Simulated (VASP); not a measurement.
# The (0 0 1) face of CuRhO2: relaxation and electronic structure, part 2 of 2

How does the (0 0 1) face of CuRhO2 behave as a surface? The start is a cell from a database of measured crystal structures.

VASP 6.6.1, plane waves and PAW; the level of theory is named at each step.

So far. Step 3 (Relaxing the slab): The run ended after 9 ionic steps, 0.053 eV below its first step, once the forces on the free atoms met EDIFFG = -0.03. Step 4 (Potential and states of the slab): The vacuum level lies 4.88 eV above the Fermi level at the upper face; the two faces differ by 2.27 eV, the step that the slab's dipole of -0.103 e·Å makes.

The database entry behind the starting cell differs from later determinations by our own check (c about 0.4 % long), so it need not match the best structure at ambient conditions.

### Step 5. Tunnelling image, filled states within 0.5 eV (continued)

Local density of states in the window along a and b. Constant height, 2.5 Å above the top atom.

Ten even steps from '_' (0.92 × 1e-3 e/Å³) to '@' (1.46 × 1e-3 e/Å³), each cell a mean:
```
________......::::------==============------::::::....__________
______......::::----======++++++++++======----::::....__________
____....::::----====++++**********++++====----::::....__________
......::::--====++++****########****++++==----::::....__________
..::::----==++++**####%%%%%%%%####**++++==----::::....________..
::::----==++++**##%%%%@@@@@@%%####**++====--::::......____......
::----==++++**##%%@@@@@@@@@@%%##****++==----::::..............::
----==++++**##%%@@@@@@@@@@%%####**++====--::::................::
----==++****##%%@@@@@@@@%%####**++====--::::......____......::::
--====++****##%%%%%%%%####**++++==----::::......______......::::
--====++******########****++++==----::::......________......::::
--====++++++********++++====----::::......____________......::::
----======++++++++++======----::::......______________......::::
------============--------::::......__________________......::::
::------------------::::::........____________________......::::
::::::::::::::::::::::........________________________........::
............................__________________________..........
..........................____________________________..........
__________________......................................________
__________________....................................__________
______________........::::::::::::::::::::::::........__________
____________......::::::::----------------::::::......__________
```
Columns: along a (fractional) from 0 to 0.969; rows upwards: along b (fractional) from 0 to 0.969.

Partial charge density in the ca plane at fractional y = 0.667, with atoms of O and Rh and Cu within 0.2 Å of it. It is the smooth field of the valence electrons, not physical close to the nuclei.

Ten steps, logarithmic in the rise over the least value, from '0' (0.00 Å⁻³) to '9' (0.63 Å⁻³), each cell a mean:
```
00000000000000000011112211110122100011243200
00000000000000000011111111111122200011243200
00000000000000000000134543100112100001222100
00000000000000000000257876310011100000112233
00000000000000000001479997420000000000015676
00000000000000000001479998520000000000025676
00000000000000000000257886310011000000012333
00000000000000000000135553100111100001222100
```
Columns run along c (16.0 Å, from fractional 0.00 to 0.65 of the cell), rows up along a (3.1 Å). Atoms in or near the plane, at fractional coordinates: O at (0.62, 0.33), Rh at (0.34, 0.33).

Shared out to the nearest atoms, the partial charge density has 51 % on Rh; its largest share on one atom is 37 % (Rh5), and it takes 5 of the 8 atoms to pass 80 %.

Between its 5th and 95th percentile the partial density varies by a factor of 1.4, which sets the contrast of the image.

### Step 6. Tunnelling image, empty states within 0.5 eV

INCAR reads:

```
SYSTEM = CuRhO2
PREC = Normal
ENCUT = 400
EDIFF = 1E-05
NELM = 120
ISMEAR = 0
SIGMA = 0.05
LREAL = .FALSE.
ALGO = Fast
GGA = PS
NBANDS = 52
LWAVE = .FALSE.
LCHARG = .FALSE.
ISTART = 1
LPARD = .TRUE.
NBMOD = -3
EINT = 0 0.5
LSEPB = .FALSE.
LSEPK = .FALSE.
```

POSCAR reads:

```
CuRhO2
1.0
    3.0750008155      0.0000000000      0.0000000000
   -1.5375004078      2.6630288230      0.0000000000
    0.0000000000      0.0000000000     24.5380238900
O Rh Cu
4 2 2
Direct
    0.0000000000      0.0000000000      0.3056480800
    0.6666666700      0.3333333300      0.3835287600
    0.6666666700      0.3333333300      0.5358099505
    0.3333333300      0.6666666700      0.6173415012
    0.3333333300      0.6666666700      0.3445884200
    0.0000000000      0.0000000000      0.5770098693
    0.6666666700      0.3333333300      0.4611762500
    0.3333333300      0.6666666700      0.6947583307
```

KPOINTS reads:

```
Automatic mesh
0
Gamma
10 10 1
0 0 0
```

Potentials, in the order of the species: O, Rh and Cu (PBE family, release 64).

The WAVECAR or CHGCAR of an earlier step is read.

On the command line:

```sh
> mpirun -np 2 vasp_std
```

Run time: 4.6 s. Hardware: 2 MPI ranks of AMD EPYC 7R43, shared host; 6.4 s of CPU time.

Local density of states in the window along a and b. Constant height, 2.5 Å above the top atom.

Values in units of 1e-3 e/Å³, 12 rows by 16 columns, each cell a mean:
```
0.8 0.8 0.8 0.9 0.9 1.0 1.0 1.0 1.0 1.0 0.9 0.9 0.8 0.8 0.8 0.8
0.8 0.8 0.9 1.0 1.0 1.1 1.1 1.1 1.1 1.0 1.0 0.9 0.9 0.8 0.8 0.8
0.8 0.9 1.0 1.0 1.1 1.2 1.2 1.2 1.1 1.0 1.0 0.9 0.8 0.8 0.8 0.8
0.9 1.0 1.1 1.1 1.2 1.2 1.2 1.2 1.1 1.0 0.9 0.9 0.8 0.8 0.8 0.8
0.9 1.0 1.1 1.2 1.2 1.2 1.2 1.1 1.0 1.0 0.9 0.8 0.8 0.8 0.8 0.9
1.0 1.0 1.1 1.1 1.2 1.1 1.1 1.0 1.0 0.9 0.8 0.8 0.8 0.8 0.8 0.9
0.9 1.0 1.0 1.1 1.1 1.0 1.0 0.9 0.9 0.8 0.8 0.8 0.8 0.8 0.8 0.9
0.9 1.0 1.0 1.0 1.0 0.9 0.9 0.8 0.8 0.8 0.8 0.8 0.8 0.8 0.8 0.9
0.9 0.9 0.9 0.9 0.9 0.8 0.8 0.8 0.8 0.8 0.8 0.8 0.8 0.8 0.8 0.8
0.8 0.8 0.8 0.8 0.8 0.8 0.8 0.8 0.8 0.8 0.8 0.8 0.8 0.8 0.8 0.8
0.8 0.8 0.8 0.8 0.8 0.8 0.8 0.8 0.8 0.8 0.8 0.8 0.8 0.8 0.8 0.8
0.8 0.8 0.8 0.8 0.8 0.9 0.9 0.9 0.9 0.9 0.9 0.9 0.8 0.8 0.8 0.8
```
Columns: along a (fractional) from 0 to 0.969; rows upwards: along b (fractional) from 0 to 0.969.

Partial charge density in the ca plane at fractional y = 0.667, with atoms of O and Rh and Cu within 0.2 Å of it. It is the smooth field of the valence electrons, not physical close to the nuclei.

Values in Å⁻³, 5 rows by 16 columns, each cell a mean:
```
0.00 0.00 0.00 0.00 0.00 0.00 0.00 0.00 0.00 0.00 0.00 0.00 0.00 0.00 0.01 0.00
0.00 0.00 0.00 0.00 0.00 0.00 0.00 0.00 0.01 0.00 0.00 0.00 0.00 0.00 0.00 0.00
0.00 0.00 0.00 0.00 0.00 0.00 0.00 0.04 0.11 0.06 0.00 0.00 0.00 0.00 0.01 0.04
0.00 0.00 0.00 0.00 0.00 0.00 0.00 0.07 0.17 0.10 0.00 0.00 0.00 0.00 0.01 0.07
0.00 0.00 0.00 0.00 0.00 0.00 0.00 0.01 0.03 0.01 0.00 0.00 0.00 0.00 0.00 0.00
```
Columns run along c (16.0 Å, from fractional 0.00 to 0.65 of the cell), rows up along a (3.1 Å). Atoms in or near the plane, at fractional coordinates: O at (0.62, 0.33), Rh at (0.34, 0.33).

Shared out to the nearest atoms, the partial charge density has 41 % on Rh; its largest share on one atom is 30 % (Cu8), and it takes 4 of the 8 atoms to pass 80 %.

Between its 5th and 95th percentile the partial density varies by a factor of 1.5, which sets the contrast of the image.

### Step 7. Derived quantities

This step: slab, PBEsol; plane waves and PAW (VASP 6.6.1).

Derived from the runs above.

This step gave:

```
surface energy, as cut  : 1.699 J/m²
relaxation gain         : 0.1032 J/m²
surface energy, relaxed : 1.596 J/m²
```

The surface energy as cut is the slab's energy at the first step, less 8 times the bulk energy an atom (-6.3542 eV), over twice the area of 8.19 Å².

### Step 8. Outcome

| Quantity | Value |
| --- | --- |
| surface energy, relaxed | 1.60 J/m² |
| surface energy, as cut | 1.70 J/m² |
| work function of the slab | 4.88 eV |

The work function is 4.88 eV at the upper face and 7.16 eV at the lower, which was held as cut. The surface costs 1.60 J/m²; for a metal this figure can move by about 0.1 J/m² with the k mesh. Relaxing the upper layers lowers the surface energy from 1.70 to 1.60 J/m². The value as cut is the mean over both faces, and the gain of the relaxation is booked to the faces that were free. The atom that ends on top (Cu) moved outwards by 0.01 Å. The two faces are unlike, so this surface energy mixes both and is that of neither alone. The slab ran without spin, so its metallic state may be an artefact. The cell in the plane was kept as given and was not relaxed here.

[Lines on the potential files, build, host, timing and source positions are cut from VASP's logs without a mark.]

[Logs are printed without paths, hosts, clocks, repeated set-up lines and the standing remarks that a program may print on its own settings, such as how far it seeks lower states.]

[Hosts, paths, dates, database ids (printed as entryN), source tags and the programs' standing remarks are cut or masked in the printed files.]

[In band tables of VASP the shares of atoms and orbitals are scaled to a sum of 1 inside the atoms' spheres.]

[Runs that stopped without an error message from VASP are left out.]
